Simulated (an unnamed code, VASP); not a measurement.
**TePt: VASP beside the unnamed code**

One calculation is typed for both programs; each brings its own data sets and cutoff. How far apart do they land?

Program: the unnamed code. Level of theory: plane waves, with VASP 6.6.1 beside it; single point at PBEsol. Results are calculated unless marked as measured.

The database entry behind the starting cell differs from later determinations by our own check (c about 0.8 % long), so it need not match the best structure at ambient conditions.

### 1. Set-up

Symmetry: R-3m, No. 166, trigonal system. The conventional cell has a = 3.963 Å, b = 3.963 Å, c = 19.980 Å, α = 90.00°, β = 90.00°, γ = 120.00°. Nearest to Pt lie 3 Te at 2.60 Å and 3 Pt at 2.72 Å. Te has 3 Pt at 2.60 Å nearest. Farther neighbours and most contacts between anions are not listed.

Structure file:

```cif
data_structure
_symmetry_space_group_name_H-M 'R-3m:H'
_symmetry_Int_Tables_number 166
_cell_length_a 3.9630
_cell_length_b 3.9630
_cell_length_c 19.9800
_cell_angle_alpha 90.000
_cell_angle_beta 90.000
_cell_angle_gamma 120.000
_cell_volume 271.75
loop_
_atom_site_label
_atom_site_type_symbol
_atom_site_symmetry_multiplicity
_atom_site_Wyckoff_symbol
_atom_site_fract_x
_atom_site_fract_y
_atom_site_fract_z
_atom_site_occupancy
Pt1 Pt 6 c 0.66667 0.33333 0.96333 1
Te1 Te 6 c 0.00000 0.00000 0.90200 1
```

### 2. VASP: single point, PBEsol

With cell and atoms fixed, the geometry can't cause a difference; cores, projectors, grids and the points listed under the comparison can.

Lines of VASP's logs that name or quote its potential files are left out.

INCAR

```
SYSTEM = TePt
PREC = Accurate
ENCUT = 400
EDIFF = 1E-05
NELM = 100
ISMEAR = 0
SIGMA = 0.05
LREAL = .FALSE.
ALGO = Normal
GGA = PS
NBANDS = 22
LORBIT = 11
LWAVE = .FALSE.
LCHARG = .FALSE.
KPAR = 4
```

POSCAR

```
TePt
1.0
    1.9815000000      1.1440195584      6.6600000000
   -1.9815000000      1.1440195584      6.6600000000
    0.0000000000     -2.2880391168      6.6600000000
Pt Te
2 2
Direct
    0.6300000000      0.6300000000      0.6300000000
    0.3700000000      0.3700000000      0.3700000000
    0.9020000000      0.9020000000      0.9020000000
    0.0980000000      0.0980000000      0.0980000000
```

KPOINTS

```
Automatic mesh
0
Gamma
6 6 6
0 0 0
```

PAW data sets: Pt and Te (PBE family, release 64).

Launch:

```
mpirun -np 4 vasp_std
```

Numbers of over 12 decimals in the logs are rounded to 6 here.

What it wrote:

```text
[banner, memory and clock lines left out]
running    4 mpi-ranks, on    1 nodes
 distrk:  each k-point on    1 cores,    4 groups
 distr:  one band on    1 cores,    1 groups

 POSCAR found type information on POSCAR PtTe
 POSCAR found :  2 types and       4 ions
|                                                                             |
|               ----> ADVICE to this user running VASP <----                  |
|                                                                             |
|     You enforced a specific xc type in the INCAR file but a different       |
|     [... a line on the potential file left out ...]
|     I HOPE YOU KNOW WHAT YOU ARE DOING!                                     |
|                                                                             |

 LDA part: xc-table for (Slater+PW92), standard interpolation
 POSCAR, INCAR and KPOINTS ok, starting setup
 FFT: planning ... GRIDC
 FFT: planning ... GRID_SOFT
 FFT: planning ... GRID
 WAVECAR not read
 entering main loop
       N       E                     dE             d eps       ncg     rms          rms(c)
DAV:   1     0.138395757469E+03    0.13840E+03   -0.12041E+04  1408   0.103E+03
DAV:   2    -0.169640189353E+02   -0.15536E+03   -0.14517E+03  1730   0.213E+02
DAV:   3    -0.230284443284E+02   -0.60644E+01   -0.59623E+01  1700   0.426E+01
DAV:   4    -0.231163206935E+02   -0.87876E-01   -0.87806E-01  1812   0.570E+00
DAV:   5    -0.231175266740E+02   -0.12060E-02   -0.12058E-02  1696   0.605E-01    0.165E+01
DAV:   6    -0.225102718798E+02    0.60725E+00   -0.20060E+00  1546   0.116E+01    0.934E+00
DAV:   7    -0.223890247959E+02    0.12125E+00   -0.43326E-01  1450   0.574E+00    0.318E+00
DAV:   8    -0.223416243585E+02    0.47400E-01   -0.13840E-01  1528   0.314E+00    0.118E+00
DAV:   9    -0.223411937444E+02    0.43061E-03   -0.13621E-02  1662   0.709E-01    0.443E-01
DAV:  10    -0.223405972852E+02    0.59646E-03   -0.32902E-03  1588   0.398E-01    0.100E-01
DAV:  11    -0.223405585209E+02    0.38764E-04   -0.18257E-04  1656   0.799E-02    0.478E-02
DAV:  12    -0.223405582854E+02    0.23546E-06   -0.15017E-05   986   0.283E-02
   1 F= -.22340558E+02 E0= -.22338446E+02  d E =-.422485E-02
```

Hardware: 4 MPI ranks of AMD EPYC 7R43 (Zen 3), shared host.

From OUTCAR (step 2):

```text
ion  position               nearest neighbor table
   1  0.630  0.630  0.630-   3 2.60   3 2.60   3 2.60   2 2.72   2 2.72   2 2.72   4 3.53   4 3.53
                             4 3.53
   2  0.370  0.370  0.370-   4 2.60   4 2.60   4 2.60   1 2.72   1 2.72   1 2.72   3 3.53   3 3.53
                             3 3.53
   3  0.902  0.902  0.902-   1 2.60   1 2.60   1 2.60   2 3.53   2 3.53   2 3.53   4 3.57   4 3.57
                             4 3.57
   4  0.098  0.098  0.098-   2 2.60   2 2.60   2 2.60   1 3.53   1 3.53   1 3.53   3 3.57   3 3.57
                             3 3.57

  LATTYP: Found a trigonal (rhomboedric) cell.
 ALAT       =     7.0420680911
 COS(alpha) =     0.8416501308

 Subroutine GETGRP returns: Found 12 space group operations
 (whereof 12 operations were pure point group operations)

The static configuration has the point symmetry D_3d.

 Found     32 irreducible k-points:

   k-points           NKPTS =     32   k-points in BZ     NKDIM =     32   number of bands    NBANDS=     22

   dimension x,y,z NGX =    48 NGY =   48 NGZ =   48
   dimension x,y,z NGXF=    96 NGYF=   96 NGZF=   96

   ENCUT  =  400.0 eV  29.40 Ry    5.42 a.u.  11.48 11.48 11.48*2*pi/ulx,y,z

   NELECT =      32.0000    total number of electrons

 k-points in reciprocal lattice and weights: Automatic mesh
   0.00000000  0.00000000  0.00000000       0.005
   0.16666667  0.00000000  0.00000000       0.028
   0.33333333  0.00000000 -0.00000000       0.028
   0.50000000  0.00000000  0.00000000       0.014
   0.16666667  0.16666667  0.00000000       0.028
   0.33333333  0.16666667  0.00000000       0.056
   0.50000000  0.16666667 -0.00000000       0.056
  -0.33333333  0.16666667  0.00000000       0.056
  -0.16666667  0.16666667  0.00000000       0.028
[...]
-0.33333333  0.50000000  0.33333333       0.028
   0.50000000  0.50000000  0.50000000       0.005

 average (electrostatic) potential at core
       1 -65.5396       2 -65.5396       3 -86.4883       4 -86.4883

 E-fermi :   8.3056

 k-point     1 :       0.0000    0.0000    0.0000
  band No.  band energies     occupation
    ...
      9       5.2459      2.00000
     10       5.2459      2.00000
     11       6.3483      2.00000
     12       6.3483      2.00000
     13       6.5714      2.00000
     14       8.9665      0.00000
     15       8.9665      0.00000
     16       9.1570      0.00000
     17       9.5225      0.00000
     18      11.1478      0.00000
    ...

 k-point     2 :       0.1667    0.0000    0.0000
  band No.  band energies     occupation
    ...
     10       4.8747      2.00000
     11       6.2721      2.00000
     12       6.3343      2.00000
     13       6.6166      2.00000
     14       7.2893      2.00000
     15       8.8199      0.00000
     16       8.9784      0.00000
     17       9.7671      0.00000
     18      10.4694      0.00000
     19      10.9249      0.00000
    ...

 k-point     3 :       0.3333    0.0000   -0.0000
  band No.  band energies     occupation
    ...
     12       5.9905      2.00000
     13       6.1872      2.00000
     14       6.4382      2.00000
     15       6.8570      2.00000
     16       8.1439      2.00000
     17       9.1489      0.00000
     18       9.7091      0.00000
     19      11.3347      0.00000
     20      12.1386      0.00000
     21      13.2769      0.00000
    ...

  Total       -0.1315348     -0.1315348     -0.3142614      0.0000000      0.0000000      0.0000000
  in kB       -2.3264743     -2.3264743     -5.5583848      0.0000000      0.0000000      0.0000000
  external PRESSURE =      -3.4037778 kB  Pullay stress =       0.0000000 kB

  energy-cutoff  :      400.00
  volume of cell :       90.58
      direct lattice vectors                 reciprocal lattice vectors
     1.981500000  1.144019558  6.660000000     0.252334090  0.145685155  0.050050050
    -1.981500000  1.144019558  6.660000000    -0.252334090  0.145685155  0.050050050
     0.000000000 -2.288039117  6.660000000     0.000000000 -0.291370310  0.050050050

 POSITION                                       TOTAL-FORCE (eV/Angst)
 -----------------------------------------------------------------------------------
      0.00000      0.00000     12.58740         0.000000      0.000000      0.138605
      0.00000      0.00000      7.39260         0.000000      0.000000     -0.138605
      0.00000      0.00000     18.02196         0.000000     -0.000000      0.000967
      0.00000      0.00000      1.95804         0.000000     -0.000000     -0.000967
 -----------------------------------------------------------------------------------
    total drift:                                0.000000     -0.000000      0.000000

  FREE ENERGIE OF THE ION-ELECTRON SYSTEM (eV)
  ---------------------------------------------------
  free  energy   TOTEN  =       -22.3405582854 eV

  energy  without entropy=      -22.3363334384  energy(sigma->0) =      -22.33844586

 total charge
# of ion       s       p       d       tot
------------------------------------------
    1        0.683   0.591   8.136   9.410
    2        0.683   0.591   8.136   9.410
    3        1.393   1.843   0.090   3.326
    4        1.393   1.843   0.090   3.326
--------------------------------------------------
tot          4.153   4.869  16.450  25.472

[... 3 further parts left out ...]
```

The k-mesh is coarse for a metal. The PAW data sets were made with PBE, which is usual practice but a small mismatch for other functionals.

### 3. The unnamed code: single point, PBEsol

The unnamed code runs on its default PAW (the set named soft_2) files.

The same cell, functional, mesh and smearing now go to the unnamed code, which takes its cutoff from its data sets.

input.yaml

```yaml
crystal:
  lattice:
    - [1.9815, 1.1440195584, 6.66]
    - [-1.9815, 1.1440195584, 6.66]
    - [0.0, -2.2880391168, 6.66]
  atoms:
    - { symbol: Pt, position: [0.63, 0.63, 0.63] }
    - { symbol: Pt, position: [0.37, 0.37, 0.37] }
    - { symbol: Te, position: [0.902, 0.902, 0.902] }
    - { symbol: Te, position: [0.098, 0.098, 0.098] }
hamiltonian:
  xc: pbesol
  pseudopotentials: { kind: paw }
kpoints:
  mp_grid: { grid: [6, 6, 6] }
scf:
  occupations: { method: gaussian, width: 0.05 }
  n_extra_bands: 5
output:
  forces: true
  stress: true
  eigenvalues: true
  write_density: true
  write_potential: true
  elf: true
  volumetric_format: npy
```

Launch:

```
dft run input.yaml --threads 2 --pin off --max-ram 4608MiB --backend cpu --events-out ev --progress --plain --runs-dir out
```

What it wrote:

```text
basis.fft_grid_basis auto: the FFT boxes are laid along the combinations [[1, -1, 0], [0, 1, 0], [0, -1, 1]] of the cell's own vectors, 3.963, 7.042 and 3.963 Å long. The dense box has 27×48×27 points. Along the cell's own vectors, as sized, it would have 48×48×48, 3.16 times as many. Of the 12 symmetry operations that the crystal satisfies within crystal.symmetry.tolerance (time reversal apart; of a slab, those that [...]
scf.n_extra_bands = 5 over 34 filled bands (N_el = 68.0): the run solves 39 bands
Engine: dft, aarch64-unknown-linux-gnu
Pseudopotentials: kind: paw
Pseudopotential: Pt, paw, valence charge 18, recommended cutoff 420 eV (normal), Pt.paw
Pseudopotential: Te, paw, valence charge 16, recommended cutoff 420 eV (normal), Te.paw
Functional definition: PBEsol
  exchange = pbesol_x
  correlation = pbesol_c
Crystal: 4 atoms, lattice volume = 90.584 Å³
Basis set: ecut = 420 eV, 1775 PW (Γ), FFT grids on a1−a2, a2, −a2+a3, exchange–correlation on 54×96×54 points (8 copies of the dense FFT grid, shifted against one another)
Bands: 39, of which v1, the nominal top of the filled ones, is band 34 counted from 1 (33 counted from 0)
Symmetry: 12 space group operations
Space group: R-3m (ITA 166), of the structure as read, at distance tolerance 4.5e-5 Å
k-points: 32 of 216
Non-local potential: Pt, projectors of the file, l = 0: 3, l = 1: 2, l = 2: 2, l = 3: 1
Non-local potential: Te, projectors of the file, l = 0: 2, l = 1: 2, l = 2: 2, l = 3: 2
PAW form: soft (Blöchl's): semilocal exchange-correlation on the pseudo side does not see the compensation charge
PAW frozen core: Pt, regenerated for the run's functional, and the local potential with it (the file was generated under x = pbe(κ = 0.804, μ = 0.219515), c = pbe(β = 0.066725))
PAW frozen core: Te, regenerated for the run's functional, and the local potential with it (the file was generated under x = pbe(κ = 0.804, μ = 0.219515), c = pbe(β = 0.066725))
PAW one-centre angular grid: Pt, 590 points (default); XC on 64 Gauss nodes
PAW one-centre angular grid: Te, 590 points (default); XC on 64 Gauss nodes
Initial density: superposition of atomic densities (neutral atoms: chi_scale 0, normalization atom), corrected by the library's trained network
Initial wavefunctions: pseudopotential atomic-orbital guess
Functional: x = pbesol(κ = 0.804, μ = 0.123457), c = pbesol(β = 0.046)
SCF iter   1: F=—  HF=-38572.012980 eV  |F-HF|=—  |Δ(HF+E_count)|=         —  Δρ=5.01e-3  dr2=2.40e-2  ethr=1.77e-3  ⟨swp⟩=6.2  Hψ=4848  notcnv=0
preconditioner: auto → LDOS  [metal: Δε(μ)=0.037 eV  Ē_g=7.703 eV  σ=0.050 eV  W_gap=0.36  n_scr=28 (ndim 8)  ℏωp=22.1 eV  f_vac=0.020  D(μ)=3.42/eV (n_scr^D=28)  β→1.0]
SCF iter   2: F=—  HF=-38572.011064 eV  |F-HF|=—  |Δ(HF+E_count)|=   1.92e-3  Δρ=3.23e-3  dr2=1.01e-2  ethr=3.53e-5  ⟨swp⟩=2.6  Hψ=2512  notcnv=0  defer=27
SCF iter   3: F=—  HF=-38572.008052 eV  |F-HF|=—  |Δ(HF+E_count)|=   3.01e-3  Δρ=7.94e-4  dr2=9.68e-4  ethr=1.48e-5  ⟨swp⟩=2.0  Hψ=2175  notcnv=0  defer=27
SCF iter   4: F=—  HF=-38572.007851 eV  |F-HF|=—  |Δ(HF+E_count)|=   2.01e-4  Δρ=2.14e-4  dr2=9.19e-5  ethr=1.42e-6  ⟨swp⟩=2.0  Hψ=2044  notcnv=0  defer=27
SCF iter   5: F=—  HF=-38572.007833 eV  |F-HF|=—  |Δ(HF+E_count)|=   1.84e-5  Δρ=5.85e-5  dr2=7.06e-6  ethr=1.35e-7  ⟨swp⟩=2.2  Hψ=1818  notcnv=0  defer=27
SCF iter   6: F=—  HF=-38572.007832 eV  |F-HF|=—  |Δ(HF+E_count)|=   1.01e-6  Δρ=2.15e-5  dr2=6.31e-7  ethr=1.04e-8  ⟨swp⟩=2.0  Hψ=1644  notcnv=0  defer=27
SCF iter   7: F=-38572.007832 eV  HF=-38572.007832 eV  |F-HF|=3.94e-8  |Δ(HF+E_count)|=   1.53e-7  Δρ=5.47e-6  dr2=5.50e-8  ethr=1.47e-10  ⟨swp⟩=12.3  Hψ=9376  notcnv=0
SCF 1 converged in 7 iterations: F = -38572.007832 eV  dr2 = 5.50e-8
  greatest PAW one-centre occupation: 1.000 electrons in one spin orbital (limit 2), on the Pt atom at site 1 (counted from 0), in its partial waves of l = 0
SCF converged after 7 iterations
Free energy (F): -38572.007832 eV
Harris-Foulkes:  -38572.007832 eV  (|F-HF|=3.94e-8)
Internal energy: -38572.003555 eV  (E = F + TS)
E sigma→0 (E₀):  -38572.005693 eV
Entropy (-TS):   -0.004277 eV (-1.069 meV/atom)
Fermi energy:    14.444254 eV
--- Per-component energies (eV) ---
  E_band       = -934.026528
  E_kinetic    = 1641.832783
  E_local      = -7003.619483  (includes V_loc(G=0)·N_el)
  E_nonlocal   = -210.154615
  E_hartree    = 3399.411540
  E_xc         = -769.148891
  E_vxc        = -815.495428  (∫ρ·V_xc dr)
  E_paw        = -27803.681734  (= ΣΔE_a)
  E_vpaw       = -1345.405946  (= ΣTr[D̂ρ^β])
  E_aug_tail   = -0.000049  (compensation charges beyond the density's cutoff)
  E_ewald      = -7827.966698
  E_core_change = 1.323593  (= ΣΔE_core)
  E_smearing   = -0.004277  (= −TS)
  E_closure    = 0.000000  (closes the sum)
  Σ components = -38572.007832   (vs F -38572.007832, Δ=0.00e0)
--- Forces (eV/Å), atoms counted from 1 ---
  atom   1  Pt     0.00000000     0.00000000     0.14070110
  atom   2  Pt     0.00000000    -0.00000000    -0.14070110
  atom   3  Te     0.00000000    -0.00000000    -0.00753863
  atom   4  Te    -0.00000000     0.00000000     0.00753863
  max |Σ_I F_I| component: 4.63e-18 eV/Å
--- Stress (GPa, compression-positive) ---
       -0.112998       0.000000      -0.000000
        0.000000      -0.112998       0.000000
        0.000000       0.000000      -0.486297
  P = ⅓ Tr σ = -0.2374 GPa (-2.374 kbar)
--- Band table (eV; the first three rows and the last of 32) ---
  k-point 0: bands = [... 30 lower, 12.6967, 15.1023, 15.1023, 15.2780, 15.6648, 17.2890, 17.2890, 19.0093, ... 1 higher]
  k-point 1: bands = [... 30 lower, 12.7430, 13.4214, 14.9560, 15.1183, 15.9029, 16.6141, 17.0692, 19.5474, ... 1 higher]
  k-point 2: bands = [... 30 lower, 12.3200, 12.5697, 12.9900, 14.2834, 15.2851, 15.8527, 17.4821, 18.2947, ... 1 higher]
  k-point 31: bands = [... 30 lower, 12.7445, 12.7975, 15.6687, 15.6687, 16.3828, 16.3828, 17.9283, 18.9540, ... 1 higher]
```

Run time: 3.5 s. Hardware: 2 threads of Arm Neoverse V2, shared host; peak memory 0.4 GiB; 6.9 s of CPU time.

The column dr2 measures how far the density is from self-consistency, as an energy; F and HF (Harris–Foulkes) agree once it is small.

The run ends at a pressure of -0.24 GPa, with forces up to 0.14 eV/Å.

### 4. Side by side

Known differences besides the potentials themselves: the data sets hold 68 valence electrons in the unnamed code (default PAW (the set named soft_2) files) and 32 in VASP; the cutoff is 420 eV in the unnamed code and 400 eV in VASP; the unnamed code makes its cores anew for this functional, VASP keeps those of its PBE data sets; VASP leaves aspherical gradient terms in its spheres out (LASPH is not set), the unnamed code keeps them. Total energies have different zeros and are not compared.

Compared:

```csv
quantity,unnamed code,VASP,difference
pressure (GPa),-0.24,-0.34,+0.10
```

Forces (eV/Å; atoms numbered as in POSCAR):

| atom | unnamed code x, y, z | VASP x, y, z |
| --- | --- | --- |
| Pt1 | 0.000, 0.000, 0.141 | 0.000, 0.000, 0.139 |
| Pt2 | 0.000, 0.000, -0.141 | 0.000, 0.000, -0.139 |
| Te3 | 0.000, 0.000, -0.008 | 0.000, 0.000, 0.001 |
| Te4 | 0.000, 0.000, 0.008 | 0.000, 0.000, -0.001 |

The forces differ by 3.6 meV/Å r.m.s., which is 6.3 % of the r.m.s. force of 0.06 eV/Å (both taken over all components). The unnamed code's pressure holds a Pulay correction of 0.04 GPa; VASP's holds none.

### 5. Results

```yaml
r_m_s_force_difference_single_point_pbesol: 3.6 meV/Å
```

The r.m.s. force difference is 3.6 meV/Å (single point, PBEsol), within the 12 meV/Å picked in this series as the mark of a large difference. Such differences can come from data sets, numerical settings and the points named under the comparisons, not from the functional's error against experiment.

[Lines on the potential files, build, host, timing and source positions are cut from VASP's logs without a mark.]

[Logs are printed without paths, hosts, clocks, repeated set-up lines and the standing remarks that a program may print on its own settings, such as how far it seeks lower states.]

[Hosts, paths, dates, database ids (printed as entryN), source tags and the programs' standing remarks are cut or masked in the printed files.]
